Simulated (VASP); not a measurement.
# A slab model of the (0 0 1) face of CaSb2

Aim: model the (0 0 1) face of CaSb2 by a slab and find how far its highest filled level lies below the vacuum. The start is a computed cell from the Materials Project.

Main program and level: VASP 6.6.1; LDA; plane waves and PAW (Sb, Ca_pv).

Report form: the programs' logs are mostly left out.

**1. The starting structure**

The cell holds 8 atoms: 6 Sb and 2 Ca. Its edges and angles: a = 4.271 Å, b = 4.697 Å, c = 24.111 Å, α = 90.0°, β = 90.0°, γ = 90.0°. It derives from CaSb2. The (0 0 1) slab of CaSb2, cut from the database cell. Vacuum lies along c.

Structure file:

```xyz
8
Lattice="4.2708 0.0000 0.0000 0.0000 4.6967 0.0000 0.0000 0.0000 24.1108" Properties=species:S:1:pos:R:3
Sb    1.0677    3.6445    7.5000
Sb    3.2031    1.6904    7.8415
Sb    1.0677    1.6554   11.0297
Sb    3.2031    1.6502   13.0812
Sb    1.0677    1.6152   16.2693
Sb    3.2031    4.3578   16.6108
Ca    3.2031    4.0058   10.1944
Ca    1.0677    3.9965   13.9164
```

**2. Surface relaxation**

The free atoms relax, while those held by selective dynamics keep their cut positions.

Contents of INCAR:

```
SYSTEM = CaSb3
PREC = Normal
ENCUT = 300
EDIFF = 1E-05
NELM = 120
ISMEAR = 0
SIGMA = 0.05
LREAL = .FALSE.
ALGO = Fast
GGA = CA
NBANDS = 31
LORBIT = 11
LWAVE = .FALSE.
LCHARG = .FALSE.
NCORE = 2
IBRION = 2
NSW = 40
ISIF = 2
EDIFFG = -0.03
POTIM = 0.4
MAXMIX = 40
IDIPOL = 3
LDIPOL = .TRUE.
DIPOL = 0.5 0.5 0.5
```

Contents of POSCAR:

```
CaSb3
1.0
    4.2708039100      0.0000000000      0.0000000000
    0.0000000000      4.6967320623      0.0000000000
    0.0000000000      0.0000000000     24.1108347405
Sb Ca
6 2
Selective dynamics
Direct
    0.2500000000      0.7759560500      0.3110634700  F F F
    0.7500000000      0.3599120300      0.3252285500  F F F
    0.2500000000      0.3524509500      0.4574564600  F F F
    0.7500000000      0.3513511600      0.5425435400  T T T
    0.2500000000      0.3438900800      0.6747714500  T T T
    0.7500000000      0.9278460600      0.6889365300  T T T
    0.7500000000      0.8528806800      0.4228147900  F F F
    0.2500000000      0.8509214300      0.5771852100  T T T
```

Contents of KPOINTS:

```
Automatic mesh
0
Gamma
4 3 1
0 0 0
```

PAW data sets: Sb and Ca_pv (LDA family, release 64).

On the command line:

```
$ mpirun -np 2 vasp_std
```

It took 4.7 min on 2 MPI ranks of AMD EPYC 7R43, shared host; peak memory 0.27 GiB.

The run keeps the 2 symmetry operations of its start, so it cannot find a distortion of lower symmetry.

Relaxation path (22 of 35):

```
step  energy less that of the first step (eV)  largest force (eV/Å)
   1                                   0.0000                0.4268
   3                                  -0.0326                0.2220
   4                                  -0.0330                0.2707
   6                                  -0.0683                0.1880
   7                                  -0.0966                0.3400
   9                                  -0.1386                0.1670
  11                                  -0.1422                0.2136
  12                                  -0.1547                0.0881
  14                                  -0.1575                0.0450
  16                                  -0.1584                0.0333
  17                                  -0.1586                0.0341
  19                                  -0.1586                0.0411
  20                                  -0.1594                0.0352
  22                                  -0.1607                0.0367
  24                                  -0.1616                0.0468
  25                                  -0.1628                0.0508
  27                                  -0.1645                0.1068
  29                                  -0.1661                0.0473
  30                                  -0.1660                0.0412
  32                                  -0.1668                0.0716
  33                                  -0.1668                0.0731
  35                                  -0.1675                0.0244
```

The atoms that moved most (Å):

```
atom     dx      dy      dz  length
 Sb6  0.000  -0.202  -0.468   0.509
 Sb5  0.000  -0.251  -0.397   0.469
 Ca8  0.000  -0.271  -0.360   0.450
 Sb4  0.000  -0.312   0.006   0.312
```

The relaxed structure:

```cif
data_structure
_symmetry_space_group_name_H-M 'P 1'
_symmetry_Int_Tables_number 1
_cell_length_a 4.2708
_cell_length_b 4.6967
_cell_length_c 24.1108
_cell_angle_alpha 90.000
_cell_angle_beta 90.000
_cell_angle_gamma 90.000
_cell_volume 483.63
loop_
_atom_site_label
_atom_site_type_symbol
_atom_site_fract_x
_atom_site_fract_y
_atom_site_fract_z
_atom_site_occupancy
Sb1 Sb 0.25000 0.77596 0.31106 1
Sb2 Sb 0.75000 0.35991 0.32523 1
Sb3 Sb 0.25000 0.35245 0.45746 1
Sb4 Sb 0.75000 0.28498 0.54281 1
Sb5 Sb 0.25000 0.29055 0.65832 1
Sb6 Sb 0.75000 0.88480 0.66954 1
Ca7 Ca 0.75000 0.85288 0.42281 1
Ca8 Ca 0.25000 0.79331 0.56225 1
```

This step gave:

- electronic cycles: 278
- electrons: 46
- free energy (TOTEN): -35.97 eV
- energy at zero smearing: -35.97 eV
- Fermi energy: 0.3529 eV
- labelled metallic, from the levels on this mesh: yes
- dipole moment: 0, 0, -0.01321 e·Å

The run ended after 35 ionic steps, 0.168 eV below its first step, once the forces on the free atoms met EDIFFG = -0.03.

Only the dipole across the slab is computed (IDIPOL = 3); zeros along the plane are no results.

**3. Vacuum level and density of states**

A static run writes the electrostatic potential without exchange and correlation (LVHAR), which is flat in the vacuum and gives the level to count from. The dipole correction cancels the field that unlike faces would set up across the vacuum.

Contents of INCAR:

```
SYSTEM = CaSb3
PREC = Normal
ENCUT = 300
EDIFF = 1E-06
NELM = 120
ISMEAR = 0
SIGMA = 0.05
LREAL = .FALSE.
ALGO = Fast
GGA = CA
NBANDS = 43
LORBIT = 11
LWAVE = .FALSE.
LCHARG = .TRUE.
IDIPOL = 3
LDIPOL = .TRUE.
DIPOL = 0.5 0.5 0.494
LVHAR = .TRUE.
LVACPOTAV = .TRUE.
LELF = .TRUE.
NEDOS = 1500
```

Contents of POSCAR:

```
CaSb3
1.0
    4.2708039100      0.0000000000      0.0000000000
    0.0000000000      4.6967320623      0.0000000000
    0.0000000000      0.0000000000     24.1108347405
Sb Ca
6 2
Direct
    0.2500000000      0.7759560500      0.3110634700
    0.7500000000      0.3599120300      0.3252285500
    0.2500000000      0.3524509500      0.4574564600
    0.7500000000      0.2849793803      0.5428101708
    0.2500000000      0.2905466049      0.6583162097
    0.7500000000      0.8848009314      0.6695426333
    0.7500000000      0.8528806800      0.4228147900
    0.2500000000      0.7933102918      0.5622519895
```

KPOINTS is that of step 2.

On the command line:

```
$ mpirun -np 2 vasp_std
```

It took 46 s on 2 MPI ranks; peak memory 0.25 GiB; 89 s of CPU time.

This step gave:

- electronic cycles: 24
- Fermi energy: 0.3524 eV
- DOS at the Fermi level: 5.129 states/eV/cell
- dipole moment: 0, 0, -0.01303 e·Å
- vacuum levels: 5.345, 5.462 eV
- work functions of the upper and lower face: 4.993, 5.110 eV

The density of states has structure finer than the step of the table below, so its rows give means over 0.5 eV, whole bins alone (the curve runs from -12.0 to 7.99 eV). Peaks (eV: height): total 3.17: 16.9, 4.14: 22.9, 4.29: 21.8, 5.00: 18.0; Sb s -10.09: 4.66, -8.09: 5.04, -7.79: 4.32, -7.61: 5.07; Sb p -4.03: 4.22, -1.83: 4.15, -1.20: 4.85, 4.98: 4.04; Ca s -4.03: 0.966, 2.61: 1.21, 4.14: 0.892, 4.50: 0.604; Ca d 3.17: 8.04, 3.66: 7.88, 4.14: 12.0, 4.29: 12.9.

Table of density of states by energy, zero at the Fermi level; means over each step; values in states/eV/cell:

```
energy (eV)  total     Sb s     Sb p     Ca s     Ca d
      -11.5  0.330    0.163  0.00245  0.00888   2.8e-4
      -11.0   1.67    0.840   0.0224   0.0261  0.00166
      -10.5   3.23     1.66   0.0608   0.0228   0.0100
      -10.0   3.59     1.91   0.0862  0.00889   0.0161
       -9.5   2.07     1.09   0.0585  0.00962   0.0191
       -9.0   2.39     1.32   0.0669  0.00631   0.0133
       -8.5   1.69    0.968   0.0420  0.00103  0.00973
       -8.0   4.16     2.40   0.0906   0.0150   0.0445
       -7.5   3.31     1.90    0.101   0.0122   0.0179
       -7.0  0.838    0.500   0.0319  0.00189  0.00396
       -6.5      0        0        0        0        0
       -6.0  0.671    0.464  0.00796   1.2e-4  0.00427
       -5.5      0        0        0        0        0
       -5.0      0        0        0        0        0
       -4.5  0.182  0.00723   0.0542  0.00229  0.00330
       -4.0   6.17    0.159     1.78    0.284    0.136
       -3.5   4.57   0.0912     1.36    0.138   0.0739
       -3.0   2.40   0.0714    0.736   0.0261   0.0321
       -2.5   5.54    0.136     1.74   0.0861    0.185
       -2.0   7.01    0.189     2.22   0.0654    0.372
       -1.5   6.09    0.221     2.01   0.0512    0.303
       -1.0   5.63    0.206     1.84   0.0423    0.319
       -0.5   4.12    0.140     1.26   0.0210    0.387
        0.0   5.23    0.112     1.59   0.0115    0.524
        0.5   2.43   0.0893    0.683   0.0292    0.332
        1.0   1.46   0.0768    0.379   0.0183    0.134
        1.5   5.58    0.180     1.44    0.131    0.955
        2.0   7.94    0.279     2.36    0.108     1.06
        2.5   6.74    0.212     1.13    0.296     1.82
        3.0   5.39    0.107    0.556    0.133     2.43
        3.5   9.88    0.201    0.839    0.281     5.03
        4.0   10.5    0.161     1.04    0.267     5.45
        4.5   12.3    0.168     1.30    0.273     5.96
        5.0   9.06    0.117     1.49    0.121     2.59
        5.5   6.11   0.0575    0.946   0.0696     1.48
        6.0   3.06   0.0331    0.270    0.108    0.555
        6.5  0.669  0.00348   0.0627   6.3e-4    0.195
        7.0      0        0        0        0        0
```

Zero at the Fermi level. Planar average of the electrostatic potential against height:

height (Å), planar average of the electrostatic potential (eV) and a bar from the least value:
```
      0.0        5.1 ##############################
      0.5        5.1 ##############################
      1.0        5.1 ##############################
      1.5        5.1 ##############################
      2.0        5.1 ##############################
      2.5        5.1 ##############################
      3.0        5.1 ##############################
      3.5        5.1 ##############################
      4.0        5.1 ##############################
      4.5        5.1 ##############################
      5.0        5.0 ##############################
      5.5        4.9 ##############################
      6.0        4.2 #############################
      6.5        1.9 ##########################
      7.0       -6.9 ###############
      7.5      -17.3 ##
      8.0      -15.0 #####
      8.5       -3.7 ###################
      9.0        1.3 #########################
      9.5       -0.2 #######################
     10.0       -4.0 ##################
     10.5       -9.4 ############
     11.0      -10.8 ##########
     11.5       -6.0 ################
     12.0       -0.7 #######################
     12.5       -5.2 #################
     13.0      -12.1 ########
     13.5      -11.6 #########
     14.0       -3.9 ###################
     14.5        0.4 ########################
     15.0       -1.0 ######################
     15.5      -11.6 #########
     16.0      -18.7 
     16.5      -11.6 #########
     17.0       -0.1 #######################
     17.5        3.6 ############################
     18.0        4.6 #############################
     18.5        4.9 ##############################
     19.0        5.0 ##############################
     19.5        5.0 ##############################
     20.0        5.0 ##############################
     20.5        5.0 ##############################
     21.0        5.0 ##############################
     21.5        5.0 ##############################
     22.0        5.0 ##############################
     22.5        5.0 ##############################
     23.0        5.0 ##############################
     23.5        5.0 ##############################
```

Density of states in the PAW spheres, an atom over height of the layer and energy from the Fermi level.

Ten even steps from '0' (0.00 states/eV) to '9' (0.59 states/eV), each cell a mean:
```
23432322
65533446
63443526
54232133
89444486
88454366
68477588
33377444
11144133
23144122
45233122
23378454
00145233
00000000
00000000
00000000
22000000
00000011
00000000
54000000
33011065
87033098
```
Columns: height of the layer (Å) from 7.5 to 16.1 (not evenly spaced); rows upwards: energy from the Fermi level (eV) from -7.9 to 0.5.

Force by atom:

```
atom  x (eV/Å)  y (eV/Å)  z (eV/Å)   size
 Sb1     0.000    -0.312     0.345  0.465
 Sb2     0.000     0.364     0.061  0.369
 Sb3     0.000    -0.101    -0.335  0.350
 Sb4     0.000     0.012     0.009  0.015
 Sb5     0.000     0.007     0.001  0.007
 Sb6     0.000    -0.022    -0.010  0.024
 Ca7     0.000     0.066    -0.090  0.111
 Ca8     0.000    -0.013     0.019  0.023
```

Valence density in the cb plane at fractional x = 0.250, with atoms of Sb and Ca within 0.2 Å of it. It is the smooth field of the valence electrons, not physical close to the nuclei.

Ten steps, logarithmic in the rise over the least value, from '0' (-0.2 e/Å³) to '9' (4.1 e/Å³), each cell a mean:
```
44444444444444455555554444444444567765444444
44444444444444555445554444444444689986444444
44444444444444555204554444444444689986444444
44444444444444555445554444455444578875444444
44444444444444455555554445555554456654445544
44444444444444445555544445555555444444555555
44444444444444444444444455544555444445555555
44444444444444444444444455501555444445554355
44444444444444444444444455544555444445553045
44444444444444444444444455555555444445555455
44444444444444444444444445555554444444555555
44444444444444445555544444444444445544455554
```
Columns run along c (16.0 Å, from fractional 0.04 to 0.71 of the cell), rows up along b (4.7 Å). Atoms in or near the plane, at fractional coordinates: Sb at (0.31, 0.78), Sb at (0.46, 0.35), Sb at (0.66, 0.29), Ca at (0.56, 0.79).

Electrostatic potential energy in the cb plane at fractional x = 0.250, with atoms of Sb and Ca within 0.2 Å of it. With pseudopotentials it is smooth inside the atoms' cores, unlike the true potential.

Ten even steps from '0' (-82 eV) to '9' (5 eV), each cell a mean:
```
99999999999999997445899999999999876678999999
99999999999999983001699999999999864568999999
99999999999999971000489999999999754467999999
99999999999999983001699999999999865568999999
99999999999999997546899999988999987789999999
99999999999999999889999998644689999999998889
99999999999999999999999997200279999999863247
99999999999999999999999995000169999999830004
99999999999999999999999997200279999999720004
99999999999999999999999998644689999999841026
99999999999999999999999999988999999999986568
99999999999999999889999999999999988889999999
```
Columns run along c (16.0 Å, from fractional 0.04 to 0.71 of the cell; values clipped at the 3rd and 97th percentile), rows up along b (4.7 Å). Atoms in or near the plane, at fractional coordinates: Sb at (0.31, 0.78), Sb at (0.46, 0.35), Sb at (0.66, 0.29), Ca at (0.56, 0.79).

ELF in the cb plane at fractional x = 0.250, with atoms of Sb and Ca within 0.2 Å of it. It is the smooth field of the valence electrons, not physical close to the nuclei.

Ten even steps from '0' (0.00) to '9' (0.93), each cell a mean:
```
00000000001357999999986311233210122221123321
00000000001468999888997421122100210022011110
00000000001468999867997421344411210012001000
00000000001357999877875324688741221121012211
00000000000135788877653136899973112211256665
00000000000013456665431148999985200013689998
00000000000000123333210268877776311136899999
00000000000000001111100268866775321247888789
00000000000000000000000379987775321247887689
00000000000000001111000269999874211136887788
00000000000001244554321147999863100014677777
00000000000124688888753225777631011111456654
```
Columns run along c (16.0 Å, from fractional 0.04 to 0.71 of the cell), rows up along b (4.7 Å). Atoms in or near the plane, at fractional coordinates: Sb at (0.31, 0.78), Sb at (0.46, 0.35), Sb at (0.66, 0.29), Ca at (0.56, 0.79).

The density of states holds every band computed, so its fall toward the upper end of the range is no gap.

The map of layer states is cut here 0.5 eV above the Fermi level, so it leaves out the states above that.

The vacuum level lies 4.99 eV above the Fermi level at the upper face; the two faces differ by 0.12 eV, the step that the slab's dipole of -0.013 e·Å makes.

The program found no field-free point at its default tolerance, but its printed level agrees with the flat part of the planar average.

On this mesh the fine structure of the density of states is sampling noise, and high empty states may be cut by the number of bands.

**4. Derived quantities**

This step: slab, LDA; plane waves and PAW (VASP 6.6.1).

No new run; the numbers come from the runs before.

**5. Outcome**

```json
{
  "work function of the slab": "4.99 eV"
}
```

**Reading.** The work function is 4.99 eV at the upper face and 5.11 eV at the lower, which was held as cut. The slab's composition differs from the bulk's (CaSb2). The atom that ends on top (Sb) moved inwards by 0.47 Å. Spin-orbit coupling is left out, which matters for the heavy elements here. The cell in the plane was kept as given and was not relaxed here.

[Lines on the potential files, build, host, timing and source positions are cut from VASP's logs without a mark.]

[Logs are printed without paths, hosts, clocks, repeated set-up lines and the standing remarks that a program may print on its own settings, such as how far it seeks lower states.]

[Hosts, paths, dates, database ids (printed as entryN), source tags and the programs' standing remarks are cut or masked in the printed files.]

[In band tables of VASP the shares of atoms and orbitals are scaled to a sum of 1 inside the atoms' spheres.]

[Runs that stopped without an error message from VASP are left out.]

[VASP counts the dipole in electrons times Å, so a positive number points the physical dipole along −c.]
